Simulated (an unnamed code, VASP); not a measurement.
# Nb4AgP4O20 (start site: Ag_i hop between voids (2.8 A)) in two plane-wave programs, part 2 of 2

One calculation is typed for both programs; each brings its own data sets. How far apart do they land? The cell is taken from a series of runs on this material, whose earlier steps may have relaxed, scaled, displaced or heated it; both programs get it as it stands.

VASP 6.6.1 and the unnamed code.

So far: The structure; the unnamed code: single point, HSE06.

In doubt: the hybrid run may have settled on a false gap or state (step 2), so the values of those runs are not to be relied on.

## 3. VASP: single point, HSE06

Level of this step: HSE06, spin-polarised from a ferromagnetic start; plane waves and PAW (Nb_sv, P, O, Ag) (VASP).

The same cell, functional and mesh now go to VASP, with its own data sets.

Lines of VASP's logs that name or quote its potential files are left out.

The run reads the wave functions of an earlier VASP run, which isn't shown here.

INCAR

```
SYSTEM = Nb4AgP4O20
PREC = Accurate
ENCUT = 520
EDIFF = 1E-06
NELM = 100
ISMEAR = 0
SIGMA = 0.01
LREAL = Auto
ALGO = Normal
LHFCALC = .TRUE.
AEXX = 0.25
GGA = PE
HFSCREEN = 0.208
LASPH = .TRUE.
NBANDS = 121
ISPIN = 2
MAGMOM = 0.02 0.02 0.01 0.3 0 0 0 0 -0 -0 -0 -0.03 -0 0.01 0.01 -0 -0 0.01 0.01 -0 0 0 -0 0 0 0 -0 0 0.01
LMAXMIX = 4
PRECFOCK = Fast
LORBIT = 11
LWAVE = .FALSE.
LCHARG = .FALSE.
ISIF = 2
NUPDOWN = 1
```

POSCAR

```
Nb4AgP4O20
1.0
    0.0000000000      6.4484898924      4.0720901515
    6.4484898924      0.0000000000      4.0720901515
    6.4484898924      6.4484898924      0.0000000000
Nb P O Ag
4 4 20 1
Direct
    0.3422234054      0.8831600325      0.6363988967
    0.8442984580      0.3596893921      0.1470727473
    0.1517276984      0.6420276460      0.3523417881
    0.6611706672      0.1249398841      0.8560556200
    0.2442680391      0.2467314881      0.2559773812
    0.7545111888      0.7516930213      0.7439774551
    0.2439621452      0.2469318145      0.7512180079
    0.7552974134      0.7518502535      0.2475435069
    0.1291207182      0.6552082443      0.8574125852
    0.6207035558      0.1499826404      0.3643672880
    0.3644538366      0.8617557539      0.1359450659
    0.8529284646      0.3661131588      0.6389115808
    0.2668874143      0.4573914492      0.5413689953
    0.7816684738      0.9525677763      0.0345395252
    0.4602684781      0.2191538793      0.7373098908
    0.9580469520      0.7547892338      0.2425646610
    0.2674244795      0.4556190364      0.2345777339
    0.7824851605      0.9513906053      0.7305055964
    0.4606053627      0.2204804066      0.0801151109
    0.9560367071      0.7551709847      0.5423790203
    0.2041873948      0.0463884001      0.4753904032
    0.7335278067      0.5433840042      0.9538371887
    0.0482383669      0.2520711837      0.2475900110
    0.5448509724      0.7671549270      0.7501075298
    0.2029278346      0.0487375411      0.7698541920
    0.7329436857      0.5442014695      0.2667643900
    0.0480495044      0.2512017444      0.9510395097
    0.5467764223      0.7669296866      0.4365919919
    0.4335934481      0.4742522905      0.7947866818
```

KPOINTS

```
Automatic mesh
0
Gamma
1 1 1
0 0 0
```

PAW data sets: Nb_sv, P, O and Ag (PBE family, release 64).

On the command line:

```sh
$ export OMP_NUM_THREADS=3
$ mpirun -np 1 vasp_gam
```

Numbers of over 12 decimals in the logs are rounded to 6 here.

The program printed:

```text
[banner, memory and clock lines left out]
running    1 mpi-ranks, on    1 nodes
 distrk:  each k-point on    1 cores,    1 groups
 distr:  one band on    1 cores,    1 groups
 Offloading initialized ...    1 GPUs detected
 POSCAR found type information on POSCAR NbP O Ag
 POSCAR found :  4 types and      29 ions
 LDA part: xc-table for (Slater+PW92), standard interpolation
 found WAVECAR, reading the header
 POSCAR, INCAR and KPOINTS ok, starting setup
 FFT: planning ... GRIDC
 FFT: planning ... GRID_SOFT
 FFT: planning ... GRID
 reading WAVECAR
 the WAVECAR file was read successfully
 initial charge from wavefunction
 entering main loop
       N       E                     dE             d eps       ncg     rms          rms(c)
DAV:   1    -0.285239708472E+03   -0.28524E+03   -0.58650E+00   664   0.122E+01    0.707E+00
DAV:   2    -0.286088589105E+03   -0.84888E+00   -0.14541E+00   624   0.688E+00    0.430E+00
DAV:   3    -0.286226579714E+03   -0.13799E+00   -0.91408E-01   696   0.271E+00    0.336E+00
DAV:   4    -0.286315336393E+03   -0.88757E-01   -0.68173E-01   656   0.289E+00    0.250E+00
DAV:   5    -0.286321859191E+03   -0.65228E-02   -0.45711E-01   720   0.313E+00    0.178E+00
DAV:   6    -0.286311436528E+03    0.10423E-01   -0.23583E-01   712   0.216E+00    0.117E+00
DAV:   7    -0.286309377884E+03    0.20586E-02   -0.62869E-02   752   0.960E-01    0.788E-01
DAV:   8    -0.286306774534E+03    0.26034E-02   -0.11481E-02   848   0.360E-01    0.472E-01
DAV:   9    -0.286306486138E+03    0.28840E-03   -0.69271E-03   680   0.208E-01    0.266E-01
DAV:  10    -0.286307137627E+03   -0.65149E-03   -0.65753E-03   720   0.206E-01    0.179E-01
DAV:  11    -0.286307789835E+03   -0.65221E-03   -0.56928E-03   720   0.218E-01    0.161E-01
DAV:  12    -0.286308131117E+03   -0.34128E-03   -0.42666E-03   776   0.214E-01    0.155E-01
DAV:  13    -0.286308196727E+03   -0.65610E-04   -0.26063E-03   776   0.190E-01    0.139E-01
DAV:  14    -0.286308119127E+03    0.77600E-04   -0.12416E-03   800   0.150E-01    0.111E-01
DAV:  15    -0.286308025078E+03    0.94049E-04   -0.43585E-04   816   0.101E-01    0.794E-02
DAV:  16    -0.286307979519E+03    0.45559E-04   -0.14791E-04   776   0.556E-02    0.498E-02
DAV:  17    -0.286307983337E+03   -0.38174E-05   -0.13846E-04   768   0.262E-02    0.314E-02
DAV:  18    -0.286308009174E+03   -0.25837E-04   -0.19277E-04   704   0.296E-02    0.289E-02
DAV:  19    -0.286308029262E+03   -0.20088E-04   -0.19649E-04   720   0.426E-02    0.301E-02
DAV:  20    -0.286308036237E+03   -0.69749E-05   -0.14587E-04   720   0.443E-02    0.283E-02
DAV:  21    -0.286308035678E+03    0.55826E-06   -0.80555E-05   776   0.364E-02    0.242E-02
DAV:  22    -0.286308032796E+03    0.28826E-05   -0.30451E-05   816   0.246E-02    0.184E-02
DAV:  23    -0.286308030346E+03    0.24494E-05   -0.75222E-06   664   0.140E-02    0.122E-02
DAV:  24    -0.286308029563E+03    0.78286E-06   -0.34338E-06   384   0.717E-03
   1 F= -.28630803E+03 E0= -.28630803E+03  d E =-.151105E-11  mag=     1.0000
```

OUTCAR, selected parts (step 3):

```text
ion  position               nearest neighbor table
   1  0.342  0.883  0.636-   9 1.80  21 1.93  25 1.93  28 2.07  24 2.07  10 2.22  29 2.62
   2  0.844  0.360  0.147-  10 1.77  22 1.98  26 1.98  27 2.00  23 2.00   9 2.36
   3  0.152  0.642  0.352-  11 1.76  13 1.98  17 1.98  20 1.98  16 1.98  12 2.34
   4  0.661  0.125  0.856-  12 1.78  14 1.94  18 1.94  19 2.11  15 2.11  11 2.29  29 2.68
   5  0.244  0.247  0.256-  21 1.52  23 1.53  17 1.53  19 1.54  29 2.87
   6  0.755  0.752  0.744-  18 1.52  20 1.53  22 1.53  24 1.54
   7  0.244  0.247  0.751-  25 1.52  27 1.53  13 1.53  15 1.54  29 2.86
   8  0.755  0.752  0.248-  14 1.52  16 1.53  26 1.53  28 1.54
   9  0.129  0.655  0.857-   1 1.80  29 2.27   2 2.36
  10  0.621  0.150  0.364-   2 1.77   1 2.22
  11  0.364  0.862  0.136-   3 1.76   4 2.29
  12  0.853  0.366  0.639-   4 1.78   3 2.34  29 2.72
  13  0.267  0.457  0.541-   7 1.53   3 1.98
  14  0.782  0.953  0.035-   8 1.52   4 1.94
  15  0.460  0.219  0.737-   7 1.54   4 2.11  29 2.23
  16  0.958  0.755  0.243-   8 1.53   3 1.98
  17  0.267  0.456  0.235-   5 1.53   3 1.98
  18  0.782  0.951  0.731-   6 1.52   4 1.94
  19  0.461  0.220  0.080-   5 1.54   4 2.11  29 2.23
  20  0.956  0.755  0.542-   6 1.53   3 1.98
  21  0.204  0.046  0.475-   5 1.52   1 1.93
  22  0.734  0.543  0.954-   6 1.53   2 1.98
  23  0.048  0.252  0.248-   5 1.53   2 2.00
  24  0.545  0.767  0.750-   6 1.54   1 2.07  29 2.34
  25  0.203  0.049  0.770-   7 1.52   1 1.93
  26  0.733  0.544  0.267-   8 1.53   2 1.98
  27  0.048  0.251  0.951-   7 1.53   2 2.00
  28  0.547  0.767  0.437-   8 1.54   1 2.07  29 2.33
  29  0.434  0.474  0.795-  19 2.23  15 2.23   9 2.27  28 2.33  24 2.34   1 2.62   4 2.68  12 2.72
                             7 2.86   5 2.87

  LATTYP: Found a body centered tetragonal cell.
 ALAT       =     9.1195418627
 C/A-ratio  =     0.8930470879

 Subroutine GETGRP returns: Found  1 space group operations
 (whereof  1 operations were pure point group operations)

The static configuration has the point symmetry C_1 .

 Found      1 irreducible k-points:

   k-points           NKPTS =      1   k-points in BZ     NKDIM =      1   number of bands    NBANDS=    121

   dimension x,y,z NGX =    60 NGY =   60 NGZ =   70
   dimension x,y,z NGXF=   120 NGYF=  120 NGZF=  140

   ENCUT  =  520.0 eV  38.22 Ry    6.18 a.u.  14.18 14.18 16.96*2*pi/ulx,y,z

   NELECT =     203.0000    total number of electrons

 k-points in reciprocal lattice and weights: Automatic mesh
   0.00000000  0.00000000  0.00000000       1.000

  exchange ACFDT corr.  =         0.00000000  see jH, gK, PRB 81, 115126

 average (electrostatic) potential at core
       1 -80.7765       2 -80.7998       3 -80.5216       4 -78.7906       5 -82.5300
       6 -82.4130       7 -82.5288       8 -82.4136       9 -64.2645      10 -64.3091
      11 -63.9663      12 -63.3455      13 -64.7810      14 -64.2529      15 -64.4941
      16 -64.6422      17 -64.7823      18 -64.2492      19 -64.4997      20 -64.6468
      21 -64.9553      22 -64.7799      23 -64.8577      24 -64.8683      25 -64.9556
      26 -64.7774      27 -64.8581      28 -64.8806      29 -66.3842

 E-fermi :   3.3097

 spin component 1
 k-point     1 :       0.0000    0.0000    0.0000
  band No.  band energies     occupation
    ...
     99       1.9430      1.00000
    100       2.6317      1.00000
    101       3.1504      1.00000
    102       6.2667      1.00000
    103       6.9461      0.00000
    104       7.1266      0.00000
    105       7.5330      0.00000
    106       7.5798      0.00000
    107       7.6463      0.00000
    108       8.3172      0.00000
    ...

 spin component 2
 k-point     1 :       0.0000    0.0000    0.0000
  band No.  band energies     occupation
    ...
     97       1.6492      1.00000
     98       1.7446      1.00000
     99       1.9410      1.00000
    100       2.6546      1.00000
    101       3.2080      1.00000
    102       7.1608      0.00000
    103       7.3334      0.00000
    104       7.5915      0.00000
    105       7.6216      0.00000
    106       7.7484      0.00000
    ...

  Total        5.5862265      5.6403207      2.5599683     -0.3219063     -6.3049576      6.2420379
  in kB       26.4280852     26.6840012     12.1110483     -1.5229186    -29.8283567     29.5306873
  external PRESSURE =      21.7410449 kB  Pullay stress =       0.0000000 kB

  energy-cutoff  :      520.00
  volume of cell :      338.66
      direct lattice vectors                 reciprocal lattice vectors
     0.000000000  6.448489892  4.072090152    -0.077537533  0.077537533  0.122787065
     6.448489892  0.000000000  4.072090152     0.077537533 -0.077537533  0.122787065
     6.448489892  6.448489892  0.000000000     0.077537533  0.077537533 -0.122787065

 POSITION                                       TOTAL-FORCE (eV/Angst)
 -----------------------------------------------------------------------------------
      9.79886      6.31064      4.98987         0.295389     -0.299245     -0.489087
      3.26785      6.39285      4.90275         0.146406     -0.147630     -0.434946
      6.41218      3.25049      3.23224         0.054388     -0.060037      0.230831
      6.32594      9.78382      3.20111         0.110640     -0.126683      0.600194
      3.24171      3.22583      1.99939        -0.491894      0.204393      0.436471
      9.64482      9.66299      6.13340         0.691988      0.030890      0.788654
      6.43656      6.41741      1.99896        -0.206388      0.476872      0.435843
      6.44458      6.46681      6.13724        -0.012214     -0.687170      0.785613
      9.75412      6.36165      3.19386         0.100654     -0.103557      0.782270
      3.31678      6.35222      3.13830        -0.032162      0.020295      0.711671
      6.43366      3.22682      4.99324        -0.024247      0.025470     -1.019242
      6.48089      9.62012      4.96405         0.044522     -0.036408      0.183321
      6.44050      5.21203      2.94933         0.028489      0.321896     -0.475153
      6.36535      5.26331      7.06197         0.035139      1.507841     -0.958483
      6.16775      7.72257      2.76667         0.056335     -1.405521     -0.792096
      6.43143      7.74213      6.97482         0.030464     -0.307614     -0.398215
      4.45073      3.23716      2.94430        -0.323955     -0.035486     -0.478744
     10.84569      9.75651      7.06050        -1.513083     -0.048461     -0.961073
      1.93839      3.48683      2.77344         1.410537     -0.056531     -0.786214
      8.36724      9.66252      6.96819         0.308637     -0.024368     -0.394819
      3.36469      4.38225      1.02037        -0.048373      0.238644      0.333018
      9.65482     10.88096      5.19970        -0.057669      0.021065      0.238060
      3.22206      1.90765      1.22289         0.031163      0.153591      0.256720
      9.78405      8.35053      5.34261        -0.129807      0.129894      0.206259
      5.27868      6.27298      1.02480        -0.237510      0.076219      0.332888
      5.22951      6.44661      5.20065        -0.019700      0.066232      0.242917
      7.75264      6.44262      1.21858        -0.142898     -0.021556      0.257508
      7.76090      6.34124      5.34953        -0.135641      0.122689      0.203230
      8.18338      7.92120      3.69683         0.030791     -0.035722      0.162604
 -----------------------------------------------------------------------------------
    total drift:                                0.005654     -0.009347      0.005199

  FREE ENERGIE OF THE ION-ELECTRON SYSTEM (eV)
  ---------------------------------------------------
  free  energy   TOTEN  =      -286.3080295635 eV

  energy  without entropy=     -286.3080295635  energy(sigma->0) =     -286.30802956

 total charge
# of ion       s       p       d       tot
------------------------------------------
    1        2.193   6.146   2.033  10.371
    2        2.189   6.134   2.015  10.338
    3        2.195   6.142   2.026  10.363
    4        2.177   6.118   2.243  10.538
    5        0.897   1.521   0.000   2.418
    6        0.895   1.517   0.000   2.412
    7        0.897   1.520   0.000   2.418
    8        0.895   1.517   0.000   2.412
    9        1.583   3.495   0.000   5.078
   10        1.584   3.514   0.000   5.099
   11        1.588   3.499   0.000   5.087
   12        1.582   3.508   0.000   5.090
   13        1.570   3.661   0.000   5.231
   14        1.573   3.689   0.000   5.262
   15        1.569   3.638   0.000   5.207
   16        1.569   3.671   0.000   5.240
   17        1.570   3.662   0.000   5.231
   18        1.573   3.688   0.000   5.261
   19        1.569   3.639   0.000   5.208
   20        1.569   3.671   0.000   5.240
   21        1.576   3.682   0.000   5.258
   22        1.568   3.658   0.000   5.227
   23        1.567   3.663   0.000   5.230
   24        1.566   3.652   0.000   5.217
   25        1.576   3.682   0.000   5.258
   26        1.568   3.658   0.000   5.227
   27        1.567   3.663   0.000   5.230
   28        1.565   3.652   0.000   5.218
   29        0.270   0.292   9.471  10.034
--------------------------------------------------
tot         44.062 103.552  17.788 165.402

 magnetization (x)
# of ion       s       p       d       tot
------------------------------------------
    1        0.000   0.001   0.067   0.068
    2        0.001   0.001   0.080   0.081
    3        0.000   0.000   0.036   0.037
    4        0.004   0.004   0.585   0.593
    5        0.000   0.004   0.000   0.004
    6       -0.000   0.003   0.000   0.003
    7        0.000   0.004   0.000   0.004
    8       -0.000   0.003   0.000   0.003
    9       -0.000  -0.002   0.000  -0.002
   10        0.000  -0.005   0.000  -0.005
   11       -0.000  -0.004   0.000  -0.004
   12       -0.001  -0.030   0.000  -0.031
   13       -0.000  -0.001   0.000  -0.001
   14       -0.001   0.012   0.000   0.011
   15       -0.000   0.012   0.000   0.011
   16       -0.000  -0.002   0.000  -0.002
   17       -0.000  -0.001   0.000  -0.002
   18       -0.001   0.012   0.000   0.011
   19       -0.000   0.012   0.000   0.011
   20       -0.000  -0.002   0.000  -0.002
   21       -0.000   0.002   0.000   0.002
   22        0.000   0.001   0.000   0.001
   23       -0.000  -0.001   0.000  -0.001
   24        0.001   0.001   0.000   0.002
   25       -0.000   0.002   0.000   0.002
   26        0.000   0.001   0.000   0.001
   27       -0.000  -0.001   0.000  -0.001
   28        0.001   0.001   0.000   0.002
   29        0.007   0.008   0.003   0.017
--------------------------------------------------
tot          0.011   0.031   0.772   0.813
```

The run ends at a pressure of 2.17 GPa, with forces up to 1.8 eV/Å.

## 4. Comparison

Known differences besides the potentials themselves: exact exchange at q = 0 is treated differently, which shows on coarse meshes; VASP keeps PBE cores, the unnamed code makes them for the functional; fixed occupations in the unnamed code, narrow Gaussian smearing in VASP; the data sets hold 211 valence electrons in the unnamed code (on its default PAW (the set named soft_2) files) and 203 in VASP; the cutoff is 420 eV in the unnamed code and 520 eV in VASP (PREC = Accurate, projectors in real space); VASP takes a coarser grid for exact exchange (PRECFOCK = Fast); site moments are counted in spheres of each program's own size. Total energies have different zeros and are not compared.

Both answers:

| quantity | unnamed code | VASP | difference |
| --- | --- | --- | --- |
| total moment, fixed by the input (μB) | 1.00 | 1.00 | 0.00 |
| moment on Nb4 (μB) | 0.30 | 0.59 | -0.29 |
| moment on Nb2 (μB) | 0.02 | 0.08 | -0.06 |
| moment on Nb1 (μB) | 0.02 | 0.07 | -0.05 |

Forces on 10 of the 29 atoms, those with the largest forces and the largest differences (eV/Å; atoms numbered as in POSCAR):

| atom | unnamed code x, y, z | VASP x, y, z |
| --- | --- | --- |
| P6 | 0.789, 0.007, 0.917 | 0.692, 0.031, 0.789 |
| P8 | 0.011, -0.784, 0.912 | -0.012, -0.687, 0.786 |
| O11 | -0.019, 0.021, -1.229 | -0.024, 0.025, -1.019 |
| O14 | 0.022, 1.656, -0.940 | 0.035, 1.508, -0.958 |
| O15 | 0.014, -1.512, -0.812 | 0.056, -1.406, -0.792 |
| O18 | -1.662, -0.034, -0.944 | -1.513, -0.048, -0.961 |
| O19 | 1.517, -0.011, -0.807 | 1.411, -0.057, -0.786 |
| O21 | -0.029, 0.455, 0.157 | -0.048, 0.239, 0.333 |
| O22 | -0.063, 0.232, 0.070 | -0.058, 0.021, 0.238 |
| O25 | -0.456, 0.056, 0.159 | -0.238, 0.076, 0.333 |

The forces differ by 106 meV/Å r.m.s., which is 22.0 % of the r.m.s. force of 0.480 eV/Å (both taken over all components). The total moments and the pattern agree; the site moments differ because the programs count them in spheres of different size.

## 5. Results

* r.m.s. force difference (single point, HSE06): 22 % of the r.m.s. force

The r.m.s. force difference is 22 % of the r.m.s. force (single point, HSE06), beyond the 3 % picked in this series as the mark of a large difference. The data sets hold unlike numbers of valence electrons (211 in the unnamed code and 203 in VASP), so part of the differences may come from the potentials. What causes the difference of the single point, HSE06 pair stays open here. Such differences can come from data sets, numerical settings and the points named under the comparisons, not from the functional's error against experiment.

[Lines on the potential files, build, host, timing and source positions are cut from VASP's logs without a mark.]

[Logs are printed without paths, hosts, clocks, repeated set-up lines and the standing remarks that a program may print on its own settings, such as how far it seeks lower states.]

[Hosts, paths, dates, database ids (printed as entryN), source tags and the programs' standing remarks are cut or masked in the printed files.]

[VASP runs that did not converge can be left out without a line of their own.]
